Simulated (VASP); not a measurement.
# Al3Ag (Pm-3m) in VASP: notebook

The runs below take Al3Ag through single point, with PBEsol+D4.

Everything below comes from runs of VASP 6.6.1. Logs are shortened: lines on timing, memory, paths and dates and some standing lists are left out, and cuts for length are marked.

### 1 The cell of the first run

Symmetry: Pm-3m, No. 221, cubic system. Conventional cell: a = 4.082 Å, b = 4.082 Å, c = 4.082 Å, α = 90.00°, β = 90.00°, γ = 90.00°. Within 3.8 Å of Al (site symmetry 4/mmm) lie 8 Al at 2.89 Å and 4 Ag at 2.89 Å. Within 3.8 Å of Ag (site symmetry m-3m) lie 12 Al at 2.89 Å.

### 2 Single point, PBEsol+D4

File INCAR:

```
  ALGO = Normal
  EDIFF = 1E-6
  ENCUT = 520
  GGA = PS
  ISIF = 2
  ISMEAR = 0
  IVDW = 13
  LASPH = T
  LCHARG = F
  LREAL = F
  LWAVE = F
  NBANDS = 18
  NELM = 60
  PREC = Accurate
  SIGMA = 0.1
```

File KPOINTS:

```
k-points
0
Gamma
  6 6 6
```

File POSCAR:

```
Al3Ag
1.0
    4.0815130000      0.0000000000      0.0000000000
    0.0000000000      4.0815130000      0.0000000000
    0.0000000000      0.0000000000      4.0815130000
Al Ag
3 1
Direct
    0.0000000000      0.5000000000      0.5000000000
    0.5000000000      0.0000000000      0.5000000000
    0.5000000000      0.5000000000      0.0000000000
    0.0000000000      0.0000000000      0.0000000000
```

Potentials or basis: VASP PAW PBE potentials, release 64 (Al, Ag).

The run is started by

```sh
$ cat potpaw_PBE.64/Al/POTCAR potpaw_PBE.64/Ag/POTCAR > POTCAR
$ mpirun -np 1 vasp_std > vasp.out
```

OUTCAR:

```text
EDIFF = 1E-6
   ENCUT = 520
   GGA = PS
   ISIF = 2
   ISMEAR = 0
   IVDW = 13
   LASPH = T
   LREAL = F
   NELM = 60
   PREC = Accurate

 ion  position               nearest neighbor table
   1  0.000  0.500  0.500-   2 2.89   3 2.89   4 2.89   3 2.89   4 2.89   2 2.89   4 2.89   4 2.89
                             2 2.89   3 2.89   3 2.89   2 2.89
   2  0.500  0.000  0.500-   1 2.89   3 2.89   4 2.89   3 2.89   4 2.89   1 2.89   3 2.89   3 2.89
                             1 2.89   4 2.89   4 2.89   1 2.89
   3  0.500  0.500  0.000-   1 2.89   2 2.89   4 2.89   1 2.89   2 2.89   2 2.89   4 2.89   2 2.89
                             1 2.89   4 2.89   1 2.89   4 2.89
   4  0.000  0.000  0.000-   1 2.89   2 2.89   3 2.89   1 2.89   2 2.89   1 2.89   3 2.89   1 2.89
                             2 2.89   3 2.89   2 2.89   3 2.89

  LATTYP: Found a simple cubic cell.
 ALAT       =     4.0815130000

  Lattice vectors:

 A1 = (   4.0815130000,   0.0000000000,   0.0000000000)
 A2 = (   0.0000000000,   4.0815130000,   0.0000000000)
 A3 = (   0.0000000000,   0.0000000000,   4.0815130000)

Analysis of symmetry for initial positions (statically):
=====================================================================
 Subroutine PRICEL returns:
 Original cell was already a primitive cell.

 Routine SETGRP: Setting up the symmetry group for a
 simple cubic supercell.

 Subroutine GETGRP returns: Found 48 space group operations
 (whereof 48 operations were pure point group operations)
 out of a pool of 48 trial point group operations.

The static configuration has the point symmetry O_h .

Analysis of symmetry for dynamics (positions and initial velocities):
=====================================================================
 Subroutine PRICEL returns:
 Original cell was already a primitive cell.

 Routine SETGRP: Setting up the symmetry group for a
 simple cubic supercell.

 Subroutine GETGRP returns: Found 48 space group operations
 (whereof 48 operations were pure point group operations)
 out of a pool of 48 trial point group operations.

The dynamic configuration has the point symmetry O_h .

 Subroutine INISYM returns: Found 48 space group operations
 (whereof 48 operations are pure point group operations),
 and found     1 'primitive' translations

----------------------------------------------------------------------------------------

                                     Primitive cell

  volume of cell :      67.9929

  direct lattice vectors                    reciprocal lattice vectors
     4.081513000  0.000000000  0.000000000     0.245007182  0.000000000  0.000000000
     0.000000000  4.081513000  0.000000000     0.000000000  0.245007182  0.000000000
     0.000000000  0.000000000  4.081513000     0.000000000  0.000000000  0.245007182

  length of vectors
     4.081513000  4.081513000  4.081513000     0.245007182  0.245007182  0.245007182

  position of ions in fractional coordinates (direct lattice)
     0.000000000  0.500000000  0.500000000
     0.500000000  0.000000000  0.500000000
     0.500000000  0.500000000  0.000000000
     0.000000000  0.000000000  0.000000000

  ion indices of the primitive-cell ions
   primitive index   ion index
                 1           1
                 2           2
                 3           3
                 4           4

----------------------------------------------------------------------------------------

 KPOINTS: k-points

Automatic generation of k-mesh.
 Grid dimensions read from file:
 generate k-points for:    6    6    6

 Generating k-lattice:

  Cartesian coordinates                     Fractional coordinates (reciprocal lattice)
     0.040834530  0.000000000  0.000000000     0.166666667  0.000000000  0.000000000
     0.000000000  0.040834530  0.000000000     0.000000000  0.166666667  0.000000000
     0.000000000  0.000000000  0.040834530     0.000000000  0.000000000  0.166666667

  Length of vectors
     0.040834530  0.040834530  0.040834530

  Shift w.r.t. Gamma in fractional coordinates (k-lattice)
     0.000000000  0.000000000  0.000000000

 Subroutine IBZKPT returns following result:
 ===========================================

 Found     20 irreducible k-points:

 Following reciprocal coordinates:
            Coordinates               Weight
  0.000000  0.000000  0.000000      1.000000
  0.166667  0.000000  0.000000      6.000000
  0.333333  0.000000  0.000000      6.000000
  0.500000  0.000000  0.000000      3.000000
  0.166667  0.166667  0.000000     12.000000
  0.333333  0.166667  0.000000     24.000000
[... 12 lines left out ...]
  0.500000  0.500000  0.333333      6.000000
  0.500000  0.500000  0.500000      1.000000
   k-points           NKPTS =     20   k-points in BZ     NKDIM =     20   number of bands    NBANDS=     18
   number of dos      NEDOS =    301   number of ions     NIONS =      4
   total plane-waves  NPLWV =  27000
   dimension x,y,z NGX =    30 NGY =   30 NGZ =   30
   dimension x,y,z NGXF=    60 NGYF=   60 NGZF=   60
   ions per type =               3   1
   NGX,Y,Z   is equivalent  to a cutoff of  12.22, 12.22, 12.22 a.u.
   NGXF,Y,Z  is equivalent  to a cutoff of  24.44, 24.44, 24.44 a.u.
 SYSTEM =  unknown system
   PREC   = accura    normal or accurate (medium, high low for compatibility)
   ISTART =      0    job   : 0-new  1-cont  2-samecut
   ICHARG =      2    charge: 1-file 2-atom 10-const
   ISPIN  =      1    spin polarized calculation?
   LNONCOLLINEAR =      F non collinear calculations
   LSORBIT =      F    spin-orbit coupling
   LASPH  =      T    aspherical Exc in radial PAW
   ENCUT  =  520.0 eV  38.22 Ry    6.18 a.u.   7.59  7.59  7.59*2*pi/ulx,y,z
   NELM   =     60;   NELMIN=  2; NELMDL= -5     # of ELM steps
   EDIFF  = 0.1E-05   stopping-criterion for ELM
   LREAL  =      F    real-space projection
   EDIFFG = 0.1E-04   stopping-criterion for IOM
   NSW    =      0    number of steps for IOM
   IBRION =     -1    ionic relax: 0-MD 1-quasi-New 2-CG
   NFREE  =      0    steps in history (QN), initial steepest desc. (CG)
   ISIF   =      2    stress and relaxation
   ISYM   =      2    0-nonsym 1-usesym 2-fastsym
   POTIM  = 0.5000    time-step for ionic-motion
   TEBEG  =    0.0;   TEEND  =   0.0 temperature during run
   PSTRESS=    0.0 pullay stress
   NELECT =      20.0000    total number of electrons
   NUPDOWN=      -1.0000    fix difference up-down
   EMIN   =  10.00;   EMAX   =-10.00  energy-range for DOS
   EFERMI =   0.00;   METHOD = LEGACY
   ISMEAR =     0;   SIGMA  =   0.10  broadening in eV -4-tet -1-fermi 0-gaus
   EFERMI_NEDOS =   21; number of points for ismear=-14 and -15
   IALGO  =     38    algorithm
   IMIX   =      4    mixing-type and parameters
     AMIX     =   0.40;   BMIX     =  1.00
     AMIX_MAG =   1.60;   BMIX_MAG =  1.00
  volume/ion in A,a.u.               =      17.00       114.71
  Fermi-wavevector in a.u.,A,eV,Ry     =   1.088755  2.057449 16.128186  1.185388
  Thomas-Fermi vector in A             =   2.224944
   LORBIT       =      0    0 simple, 1 ext, 2 COOP (PROOUT), +10 PAW based schemes
   GGA     = PS    functional components
   LHFCALC =     F    Hartree Fock is set to
   AEXX    =    0.0000 exact exchange contribution
   IVDW    =    13    specifies the selected vdW correction
   LEPSILON=     F    determine dielectric tensor
   LRPA    =     F    only Hartree local field effects (RPA)
 non-spin polarized calculation
 Gauss-broadening in eV      SIGMA  =   0.10
  energy-cutoff  :      520.00
  volume of cell :       67.99
 maximum number of plane-waves:      1856
   NGX = 15   NGY = 15   NGZ = 15

 number of electron      19.9999999 magnetization

 Free energy of the ion-electron system (eV)
  ---------------------------------------------------
  ext. energy  EPLUGINS =         0.00000000
  ---------------------------------------------------
  free energy    TOTEN  =       -15.42592603 eV

  energy without entropy =      -15.41688405  energy(sigma->0) =      -15.42140504

 E-fermi :   8.2474     XC(G=0): -10.7233

 val. band max:        8.2027049296   @ k =   0.3333   0.1667   0.0000
 cond. band min:       8.2568019282   @ k =   0.1667   0.0000   0.0000
 fundamental gap:      0.0540969985
 Fermi energy:         8.2473809007

 k-point     1 :       0.0000    0.0000    0.0000
  band No.  band energies     occupation
      1      -2.4548      2.00000
      2       2.0096      2.00000
      3       2.0096      2.00000
      4       2.7083      2.00000
      5       2.7083      2.00000
      6       2.7083      2.00000
[... 10 lines left out ...]
     17      15.1296      0.00000
     18      15.1296      0.00000

 k-point     2 :       0.1667    0.0000    0.0000
  band No.  band energies     occupation
      1      -2.2021      2.00000
      2       1.9364      2.00000
      3       2.0540      2.00000
      4       2.6038      2.00000
      5       2.6038      2.00000
      6       2.7169      2.00000
[... 10 lines left out ...]
     17      14.5356      0.00000
     18      14.5356      0.00000

 k-point     3 :       0.3333    0.0000    0.0000
  band No.  band energies     occupation
      1      -1.4580      2.00000
      2       1.1735      2.00000
      3       2.1456      2.00000
      4       2.4253      2.00000
      5       2.4253      2.00000
      6       2.7342      2.00000
[... 10 lines left out ...]
     17      15.2912      0.00000
     18      15.3150      0.00000

 k-point     4 :       0.5000    0.0000    0.0000
  band No.  band energies     occupation
      1      -0.4165      2.00000
      2      -0.0968      2.00000
      3       2.1930      2.00000
      4       2.3471      2.00000
      5       2.3471      2.00000
      6       2.7429      2.00000
[... 10 lines left out ...]
     17      16.2366      0.00000
     18      16.2366      0.00000

 k-point     5 :       0.1667    0.1667    0.0000
  band No.  band energies     occupation
      1      -1.9524      2.00000
      2       1.9924      2.00000
      3       2.0095      2.00000
      4       2.4757      2.00000
      5       2.5938      2.00000
      6       2.6455      2.00000
[... 10 lines left out ...]
     17      13.7236      0.00000
     18      15.1873      0.00000

 k-point     6 :       0.3333    0.1667    0.0000
  band No.  band energies     occupation
      1      -1.2206      2.00000
      2       1.3202      2.00000
      3       2.1313      2.00000
      4       2.3655      2.00000
      5       2.4471      2.00000
      6       2.6530      2.00000
[... 10 lines left out ...]
     17      14.0906      0.00000
     18      14.2689      0.00000

 k-point     7 :       0.5000    0.1667    0.0000
  band No.  band energies     occupation
      1      -0.2388      2.00000
      2       0.1607      2.00000
      3       2.2351      2.00000
      4       2.2899      2.00000
      5       2.3740      2.00000
      6       2.6654      2.00000
[... 10 lines left out ...]
     17      14.8686      0.00000
     18      15.5954      0.00000

 k-point     8 :       0.3333    0.3333    0.0000
  band No.  band energies     occupation
      1      -0.5410      2.00000
      2       1.4808      2.00000
      3       1.9733      2.00000
      4       2.3488      2.00000
      5       2.4772      2.00000
      6       2.5198      2.00000
[... 10 lines left out ...]
     17      14.5595      0.00000
     18      14.7054      0.00000
[... 145 lines left out ...]
     17      15.1286      0.00000
     18      16.4535      0.00000

 k-point    16 :       0.5000    0.5000    0.1667
  band No.  band energies     occupation
      1       0.7336      2.00000
      2       1.7532      2.00000
      3       1.7532      2.00000
      4       2.0283      2.00000
      5       2.8906      2.00000
      6       2.8906      2.00000
[... 10 lines left out ...]
     17      16.5029      0.00000
     18      17.4920      0.00000

 k-point    17 :       0.3333    0.3333    0.3333
  band No.  band energies     occupation
      1       0.2622      2.00000
      2       1.7434      2.00000
      3       1.7434      2.00000
      4       2.4246      2.00000
      5       2.6090      2.00000
      6       2.6090      2.00000
[... 10 lines left out ...]
     17      16.0230      0.00000
     18      17.7710      0.00000

 k-point    18 :       0.5000    0.3333    0.3333
  band No.  band energies     occupation
      1       0.8268      2.00000
      2       1.4408      2.00000
      3       1.6867      2.00000
      4       2.5463      2.00000
      5       2.6312      2.00000
      6       3.2044      2.00000
[... 10 lines left out ...]
     17      17.5938      0.00000
     18      17.6435      0.00000

 k-point    19 :       0.5000    0.5000    0.3333
  band No.  band energies     occupation
      1       1.1656      2.00000
      2       1.5436      2.00000
      3       1.5436      2.00000
      4       2.6283      2.00000
      5       2.9839      2.00000
      6       3.7165      2.00000
[... 10 lines left out ...]
     17      18.1298      0.00000
     18      19.0698      0.00000

 k-point    20 :       0.5000    0.5000    0.5000
  band No.  band energies     occupation
      1       1.4717      2.00000
      2       1.4717      2.00000
      3       1.4717      2.00000
      4       2.9868      2.00000
      5       2.9868      2.00000
      6       3.5403      2.00000
[... 10 lines left out ...]
     17      19.0759      0.00000
     18      19.1237      0.00000

------------------------ aborting loop because EDIFF is reached ----------------------------------------

  DFT-D4 for vdW energy calculation

  Edisp (eV):   -0.90465

  FORCE on cell =-STRESS in cart. coord.  units (eV):
  Direction    XX          YY          ZZ          XY          YZ          ZX
  --------------------------------------------------------------------------------------
  -------------------------------------------------------------------------------------
  Total      -2.19811    -2.19811    -2.19811    -0.00000     0.00000    -0.00000
  in kB     -51.79594   -51.79594   -51.79594    -0.00000     0.00000    -0.00000
  external pressure =      -51.80 kB  Pullay stress =        0.00 kB

 VOLUME and BASIS-vectors are now :
 -----------------------------------------------------------------------------
  energy-cutoff  :      520.00
  volume of cell :       67.99
      direct lattice vectors                 reciprocal lattice vectors
     4.081513000  0.000000000  0.000000000     0.245007182  0.000000000  0.000000000
     0.000000000  4.081513000  0.000000000     0.000000000  0.245007182  0.000000000
     0.000000000  0.000000000  4.081513000     0.000000000  0.000000000  0.245007182

 POSITION                                       TOTAL-FORCE (eV/Angst)
 -----------------------------------------------------------------------------------
      0.00000      2.04076      2.04076         0.000000      0.000000      0.000000
      2.04076      0.00000      2.04076         0.000000      0.000000      0.000000
      2.04076      2.04076      0.00000         0.000000      0.000000      0.000000
      0.00000      0.00000      0.00000         0.000000      0.000000      0.000000
 -----------------------------------------------------------------------------------
    total drift:                                0.000000     -0.000000      0.000000

  FREE ENERGIE OF THE ION-ELECTRON SYSTEM (eV)
  ---------------------------------------------------
  free  energy   TOTEN  =       -16.3305729269 eV

  energy  without entropy=      -16.3215309484  energy(sigma->0) =      -16.32605194
```

Run time: 26 s. Hardware: 1 thread of Intel Xeon 8259CL, shared host; peak memory 0.18 GiB.

What came out:

```
Free energy                : -16.3306 eV
Pressure                   : -5.2 GPa
Band gap on the k mesh     : zero (band 10 reaches 10.37 eV, above the bottom of band 11 at 5.87 eV)
Dispersion energy per atom : -0.226 eV
```

Caveat: the PAW data sets were made with another functional, which shifts forces and pressure a little; pairwise dispersion overbinds metals, which lowers pressure and volume.

[end of part 1 of 2]
